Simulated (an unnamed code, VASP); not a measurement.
# Cross-check of GaAs between VASP and the unnamed code

One calculation is typed for both programs; each brings its own data sets. How far apart do they land? The cell is taken from a series of runs on this material, whose earlier steps may have relaxed, scaled, displaced or heated it; both programs get it as it stands.

Method: plane waves, with VASP 6.6.1 beside it; PBE, in the unnamed code.

### Step 1. Starting point

It takes space group Imm2 (No. 44, orthorhombic). The conventional cell has a = 4.062 Å, b = 4.225 Å, c = 5.650 Å, α = 90.00°, β = 90.00°, γ = 90.00°. Ga has 4 As at 2.49 to 2.53 Å nearest. Nearest to As lie 4 Ga at 2.49 to 2.53 Å. Farther neighbours are not listed.

Structure file:

```xyz
2
Lattice="0.0578 2.9301 2.8248 2.9301 0.0578 2.8248 2.9879 2.9879 0.0000" Properties=species:S:1:pos:R:3 pbc="T T T"
Ga    2.9879    2.9879    5.6358
As    4.4818    4.4818    4.2508
```

### Step 2. VASP: zone-centre phonons, PBE

Second derivatives magnify differences that forces hide, and they need a tight electronic threshold.

Lines of VASP's logs that name or quote its potential files are left out.

The input, INCAR:

```
SYSTEM = GaAs
PREC = Accurate
ENCUT = 500
EDIFF = 1E-08
NELM = 120
ISMEAR = 0
SIGMA = 0.02
LREAL = .FALSE.
ALGO = Normal
GGA = PE
NBANDS = 15
LORBIT = 11
LWAVE = .FALSE.
LCHARG = .FALSE.
ISIF = 2
IBRION = 8
LASPH = .TRUE.
GGA_COMPAT = .FALSE.
EFERMI = MIDGAP
KPAR = 2
```

The input, POSCAR:

```
GaAs
1.0
    0.0578085465      2.9300565211      2.8247582938
    2.9300565211      0.0578085465      2.8247582938
    2.9878650676      2.9878650676     -0.0000000001
Ga As
1 1
Direct
    0.9975735055      0.9975735055      0.0024264945
    0.7524264945      0.7524264945      0.7475735055
```

The input, KPOINTS:

```
Automatic mesh
0
Gamma
12 12 12
0 0 0
```

Potentials, in the order of the species: Ga_d and As (PBE family, release 64).

The run is started by

```
mpirun -np 2 vasp_std
```

Numbers of over 12 decimals in the logs are rounded to 6 here.

Output:

```text
[banner, memory and clock lines left out]
running    2 mpi-ranks, on    1 nodes
 distrk:  each k-point on    1 cores,    2 groups
 distr:  one band on    1 cores,    1 groups

 POSCAR found type information on POSCAR GaAs
 POSCAR found :  2 types and       2 ions
 LDA part: xc-table for (Slater+PW92), standard interpolation
 POSCAR, INCAR and KPOINTS ok, starting setup
 FFT: planning ... GRIDC
 FFT: planning ... GRID_SOFT
 FFT: planning ... GRID
 WAVECAR not read
 entering main loop
       N       E                     dE             d eps       ncg     rms          rms(c)
DAV:   1     0.812726261929E+02    0.81273E+02   -0.88257E+03  8591   0.156E+03
DAV:   2    -0.199674329515E+01   -0.83269E+02   -0.79701E+02  9541   0.306E+02
DAV:   3    -0.830005549579E+01   -0.63033E+01   -0.62796E+01 10164   0.681E+01
DAV:   4    -0.840064308105E+01   -0.10059E+00   -0.10056E+00 10174   0.968E+00
DAV:   5    -0.840213046097E+01   -0.14874E-02   -0.14873E-02 10787   0.103E+00    0.270E+00
DAV:   6    -0.826909146923E+01    0.13304E+00   -0.22566E-01 12928   0.783E+00    0.161E+00
DAV:   7    -0.825329615786E+01    0.15795E-01   -0.57640E-02 10550   0.171E+00    0.552E-01
DAV:   8    -0.825417277848E+01   -0.87662E-03   -0.96051E-03 10423   0.114E+00    0.902E-02
DAV:   9    -0.825457765183E+01   -0.40487E-03   -0.95583E-04 10318   0.397E-01    0.538E-02
DAV:  10    -0.825464236819E+01   -0.64716E-04   -0.68474E-05 10833   0.770E-02    0.289E-02
DAV:  11    -0.825469622560E+01   -0.53857E-04   -0.78609E-05  9730   0.678E-02    0.358E-03
DAV:  12    -0.825469668551E+01   -0.45991E-06   -0.15812E-06 10661   0.167E-02    0.144E-03
DAV:  13    -0.825469702529E+01   -0.33977E-06   -0.53212E-07 10150   0.492E-03    0.554E-04
DAV:  14    -0.825469701613E+01    0.91577E-08   -0.17125E-08 10327   0.124E-03
   1 F= -.82546970E+01 E0= -.82546970E+01  d E =-.932687E-08
 Linear response reoptimize wavefunctions to high precision
DAV:   1    -0.825469706370E+01   -0.47568E-07   -0.45516E-09  9870   0.601E-04
DAV:   2    -0.825469706371E+01   -0.10004E-10   -0.13554E-10  7182   0.941E-05
 Linear response DOF=           4
 Linear response progress:
  Degree of freedom:   1/  4
       N       E                     dE             d eps       ncg     rms          rms(c)
RMM:   1    -0.164421752432E+00   -0.16442E+00    0.61705E-02 33038   0.787E+00
RMM:   2    -0.163299250354E+00    0.11225E-02   -0.24814E-02 50372   0.134E+00    0.414E-02
RMM:   3    -0.163506512436E+00   -0.20726E-03   -0.32525E-03 52691   0.402E-01    0.264E-02
RMM:   4    -0.163309327562E+00    0.19718E-03   -0.14342E-03 55860   0.183E-01    0.893E-03
RMM:   5    -0.163315490872E+00   -0.61633E-05   -0.48161E-05 54943   0.466E-02    0.419E-03
RMM:   6    -0.163329977500E+00   -0.14487E-04   -0.91192E-06 52868   0.189E-02    0.581E-04
RMM:   7    -0.163328536161E+00    0.14413E-05   -0.44124E-06 54314   0.780E-03    0.347E-04
RMM:   8    -0.163332531581E+00   -0.39954E-05   -0.44572E-07 52379   0.342E-03    0.784E-05
RMM:   9    -0.163333067276E+00   -0.53570E-06   -0.51558E-07 54415   0.147E-03    0.353E-05
RMM:  10    -0.163333451603E+00   -0.38433E-06   -0.23652E-07 54817   0.694E-04    0.191E-05
RMM:  11    -0.163333619935E+00   -0.16833E-06   -0.10620E-07 50900   0.322E-04    0.815E-06
RMM:  12    -0.163333603601E+00    0.16334E-07   -0.38678E-08 54830   0.155E-04    0.388E-06
RMM:  13    -0.163333690144E+00   -0.86543E-07   -0.40967E-08 54712   0.783E-05    0.778E-07
RMM:  14    -0.163333672668E+00    0.17476E-07   -0.16412E-08 53556   0.410E-05    0.131E-06
RMM:  15    -0.163333694057E+00   -0.21389E-07   -0.11844E-08 54060   0.235E-05    0.128E-07
RMM:  16    -0.163333691402E+00    0.26545E-08    0.47913E-09 44709   0.145E-05    0.290E-07
 first order change of Fermi-energy  -0.77933E-05
 force on displaced ion       1 direction 1 :  -7.856   0.454   0.003
 Linear response progress:
  Degree of freedom:   2/  4
       N       E                     dE             d eps       ncg     rms          rms(c)
RMM:   1    -0.164127822382E+00   -0.16413E+00    0.76150E-02 10633   0.792E+00
RMM:   2    -0.163157935236E+00    0.96989E-03   -0.24553E-02 15940   0.132E+00    0.416E-02
RMM:   3    -0.163326039891E+00   -0.16810E-03   -0.36704E-03 16725   0.413E-01    0.256E-02
RMM:   4    -0.163148894598E+00    0.17715E-03   -0.18660E-03 17750   0.192E-01    0.950E-03
RMM:   5    -0.163127989506E+00    0.20905E-04   -0.57840E-05 17567   0.467E-02    0.436E-03
RMM:   6    -0.163140942433E+00   -0.12953E-04   -0.63787E-06 16806   0.190E-02    0.598E-04
RMM:   7    -0.163139487217E+00    0.14552E-05   -0.16176E-06 17245   0.804E-03    0.374E-04
RMM:   8    -0.163142282333E+00   -0.27951E-05   -0.20455E-07 16936   0.355E-03    0.142E-04
RMM:   9    -0.163144290517E+00   -0.20082E-05   -0.53789E-08 16847   0.157E-03    0.267E-05
RMM:  10    -0.163144456499E+00   -0.16598E-06    0.66962E-09 17253   0.750E-04    0.169E-05
RMM:  11    -0.163144776668E+00   -0.32017E-06    0.20983E-09 16951   0.353E-04    0.624E-06
RMM:  12    -0.163144761237E+00    0.15431E-07    0.12947E-08 17514   0.164E-04    0.336E-06
RMM:  13    -0.163144817517E+00   -0.56280E-07    0.48279E-09 17438   0.812E-05    0.146E-06
RMM:  14    -0.163144829487E+00   -0.11970E-07    0.25340E-09 16911   0.428E-05    0.644E-07
RMM:  15    -0.163144832026E+00   -0.25386E-08    0.75153E-10 16278   0.236E-05    0.461E-07
 first order change of Fermi-energy  -0.14215E+01
 force on displaced ion       1 direction 3 :  -0.000  -0.000  -8.000
 Linear response progress:
  Degree of freedom:   3/  4
       N       E                     dE             d eps       ncg     rms          rms(c)
RMM:   1    -0.443951678273E-01   -0.44395E-01    0.63895E-02 58672   0.139E+00
RMM:   2    -0.435944201498E-01    0.80075E-03   -0.35607E-03 46408   0.352E-01    0.772E-02
RMM:   3    -0.436131367869E-01   -0.18717E-04   -0.26348E-04 53067   0.113E-01    0.440E-02
RMM:   4    -0.438608097516E-01   -0.24767E-03   -0.49646E-05 53065   0.520E-02    0.426E-03
RMM:   5    -0.438713620651E-01   -0.10552E-04   -0.43352E-06 53786   0.145E-02    0.227E-03
RMM:   6    -0.438592362791E-01    0.12126E-04   -0.80137E-07 51292   0.536E-03    0.464E-04
RMM:   7    -0.438589907105E-01    0.24557E-06   -0.98515E-08 53641   0.191E-03    0.169E-04
RMM:   8    -0.438587737427E-01    0.21697E-06   -0.22643E-08 51856   0.805E-04    0.473E-05
RMM:   9    -0.438586874681E-01    0.86275E-07   -0.19099E-09 52068   0.306E-04    0.723E-06
RMM:  10    -0.438586248774E-01    0.62591E-07   -0.35988E-11 53297   0.112E-04    0.403E-06
RMM:  11    -0.438586284075E-01   -0.35301E-08   -0.94081E-10 52205   0.455E-05    0.157E-06
 first order change of Fermi-energy   0.88661E-04
 force on displaced ion       2 direction 1 :  -7.879   0.460  -0.000
 Linear response progress:
  Degree of freedom:   4/  4
       N       E                     dE             d eps       ncg     rms          rms(c)
RMM:   1    -0.441417788580E-01   -0.44142E-01    0.63018E-02 18116   0.138E+00
RMM:   2    -0.434797610419E-01    0.66202E-03   -0.35797E-03 14980   0.340E-01    0.750E-02
RMM:   3    -0.434632161093E-01    0.16545E-04   -0.28136E-04 17011   0.110E-01    0.428E-02
RMM:   4    -0.436802374918E-01   -0.21702E-03   -0.49146E-05 16903   0.513E-02    0.421E-03
RMM:   5    -0.436939996977E-01   -0.13762E-04   -0.43278E-06 17107   0.143E-02    0.217E-03
RMM:   6    -0.436854323154E-01    0.85674E-05   -0.77117E-07 16376   0.527E-03    0.564E-04
RMM:   7    -0.436835598138E-01    0.18725E-05   -0.96532E-08 16753   0.202E-03    0.124E-04
RMM:   8    -0.436834859592E-01    0.73855E-07   -0.20243E-08 16415   0.805E-04    0.534E-05
RMM:   9    -0.436833311529E-01    0.15481E-06   -0.23575E-09 16712   0.326E-04    0.170E-05
RMM:  10    -0.436832533352E-01    0.77818E-07   -0.38023E-10 16332   0.123E-04    0.635E-06
RMM:  11    -0.436832724101E-01   -0.19075E-07   -0.86362E-11 16644   0.527E-05    0.166E-06
RMM:  12    -0.436832696800E-01    0.27301E-08    0.11186E-11 16915   0.228E-05    0.742E-07
 first order change of Fermi-energy   0.14222E+01
 force on displaced ion       2 direction 3 :  -0.000  -0.000  -8.012
 Linear response finished
```

Parts of OUTCAR (step 2):

```text
ion  position               nearest neighbor table
   1  0.998  0.998  0.002-   2 2.49   2 2.49   2 2.53   2 2.53
   2  0.752  0.752  0.748-   1 2.49   1 2.49   1 2.53   1 2.53

  LATTYP: Found a body centered orthorhombic cell.
 ALAT       =     4.0619720402
 B/A-ratio  =     1.0402531724
 C/A-ratio  =     1.3908309885

 Subroutine GETGRP returns: Found  4 space group operations
 (whereof  4 operations were pure point group operations)

The static configuration has the point symmetry C_2v.

 Found    280 irreducible k-points:

   k-points           NKPTS =    280   k-points in BZ     NKDIM =    280   number of bands    NBANDS=     15

   dimension x,y,z NGX =    30 NGY =   30 NGZ =   32
   dimension x,y,z NGXF=    60 NGYF=   60 NGZF=   64

   ENCUT  =  500.0 eV  36.75 Ry    6.06 a.u.   7.42  7.42  7.70*2*pi/ulx,y,z

   NELECT =      18.0000    total number of electrons

 k-points in reciprocal lattice and weights: Automatic mesh
   0.00000000  0.00000000  0.00000000       0.001
   0.08333333  0.00000000 -0.00000000       0.002
   0.16666667  0.00000000  0.00000000       0.002
   0.25000000  0.00000000 -0.00000000       0.002
   0.33333333  0.00000000  0.00000000       0.002
   0.41666667  0.00000000  0.00000000       0.002
   0.50000000  0.00000000 -0.00000000       0.001
   0.08333333  0.08333333 -0.00000000       0.001
   0.16666667  0.08333333  0.00000000       0.002
[...]
0.25000000  0.25000000  0.50000000       0.001
  -0.25000000  0.25000000  0.50000000       0.001

 average (electrostatic) potential at core
       1 -66.9472       2 -50.9141

  Total       -0.5188000     -0.5188000      0.0407537     -0.5613377      0.0000000      0.0000000
  in kB      -17.1441646    -17.1441646      1.3467378    -18.5498575      0.0000000      0.0000000
  external PRESSURE =     -10.9805305 kB  Pullay stress =       0.0000000 kB

  energy-cutoff  :      500.00
  volume of cell :       48.48
      direct lattice vectors                 reciprocal lattice vectors
     0.057808547  2.930056521  2.824758294    -0.174079677  0.174079677  0.177006295
     2.930056521  0.057808547  2.824758294     0.174079677 -0.174079677  0.177006295
     2.987865068  2.987865068 -0.000000000     0.167343568  0.167343568 -0.177006295

 POSITION                                       TOTAL-FORCE (eV/Angst)
 -----------------------------------------------------------------------------------
      2.98787      2.98787      5.63581         0.000000      0.000000     -0.002050
      4.48180      4.48180      4.25085        -0.000000     -0.000000      0.002050
 -----------------------------------------------------------------------------------
    total drift:                               -0.000004     -0.000004     -0.000778

 Eigenvectors and eigenvalues of the dynamical matrix
 ----------------------------------------------------

   1 f  =    7.505459 THz    47.158187 2PiTHz  250.355148 cm-1    31.040068 meV
             X         Y         Z           dx          dy          dz
      2.987865  2.987865  5.635808     0.508487   -0.508487    0.000000
      4.481798  4.481798  4.250846    -0.491366    0.491366   -0.000000

   2 f  =    7.360411 THz    46.246828 2PiTHz  245.516891 cm-1    30.440201 meV
             X         Y         Z           dx          dy          dz
      2.987865  2.987865  5.635808    -0.000000   -0.000000    0.719441
      4.481798  4.481798  4.250846     0.000000    0.000000   -0.694553

   3 f  =    7.081473 THz    44.494207 2PiTHz  236.212515 cm-1    29.286606 meV
             X         Y         Z           dx          dy          dz
      2.987865  2.987865  5.635808    -0.508626   -0.508626   -0.000000
      4.481798  4.481798  4.250846     0.491222    0.491222    0.000000

   4 f/i=    0.002768 THz     0.017391 2PiTHz    0.092326 cm-1     0.011447 meV
             X         Y         Z           dx          dy          dz
      2.987865  2.987865  5.635808     0.000000    0.000000    0.694553
      4.481798  4.481798  4.250846     0.000000    0.000000    0.719441

   5 f/i=    0.004039 THz     0.025375 2PiTHz    0.134714 cm-1     0.016702 meV
             X         Y         Z           dx          dy          dz
      2.987865  2.987865  5.635808    -0.491222   -0.491222    0.000000
      4.481798  4.481798  4.250846    -0.508626   -0.508626    0.000000

   6 f/i=    0.006404 THz     0.040235 2PiTHz    0.213602 cm-1     0.026483 meV
             X         Y         Z           dx          dy          dz
      2.987865  2.987865  5.635808     0.491366   -0.491366    0.000000
      4.481798  4.481798  4.250846     0.508487   -0.508487    0.000000

 ELASTIC MODULI CONTR FROM IONIC RELAXATION (kBar)
 Direction    XX          YY          ZZ          XY          YZ          ZX
 --------------------------------------------------------------------------------
 XX          -1.8652     -1.8652     -2.9425     14.9342     -0.0000     -0.0000
 YY          -1.8652     -1.8652     -2.9425     14.9342     -0.0000     -0.0000
 ZZ          -2.9425     -2.9425     -4.6420     23.5595      0.0000      0.0000
 XY          14.9342     14.9342     23.5595   -119.5728      0.0000      0.0000
 YZ          -0.0000     -0.0000      0.0000      0.0000   -124.2363     39.6309
 ZX          -0.0000     -0.0000      0.0000      0.0000     39.6309   -111.4665
 --------------------------------------------------------------------------------
```

(Continued in part 2 of 2.)

[Lines on the potential files, build, host, timing and source positions are cut from VASP's logs without a mark.]

[Logs are printed without paths, hosts, clocks, repeated set-up lines and the standing remarks that a program may print on its own settings, such as how far it seeks lower states.]

[Hosts, paths, dates, database ids (printed as entryN), source tags and the programs' standing remarks are cut or masked in the printed files.]

[VASP runs that did not converge can be left out without a line of their own.]
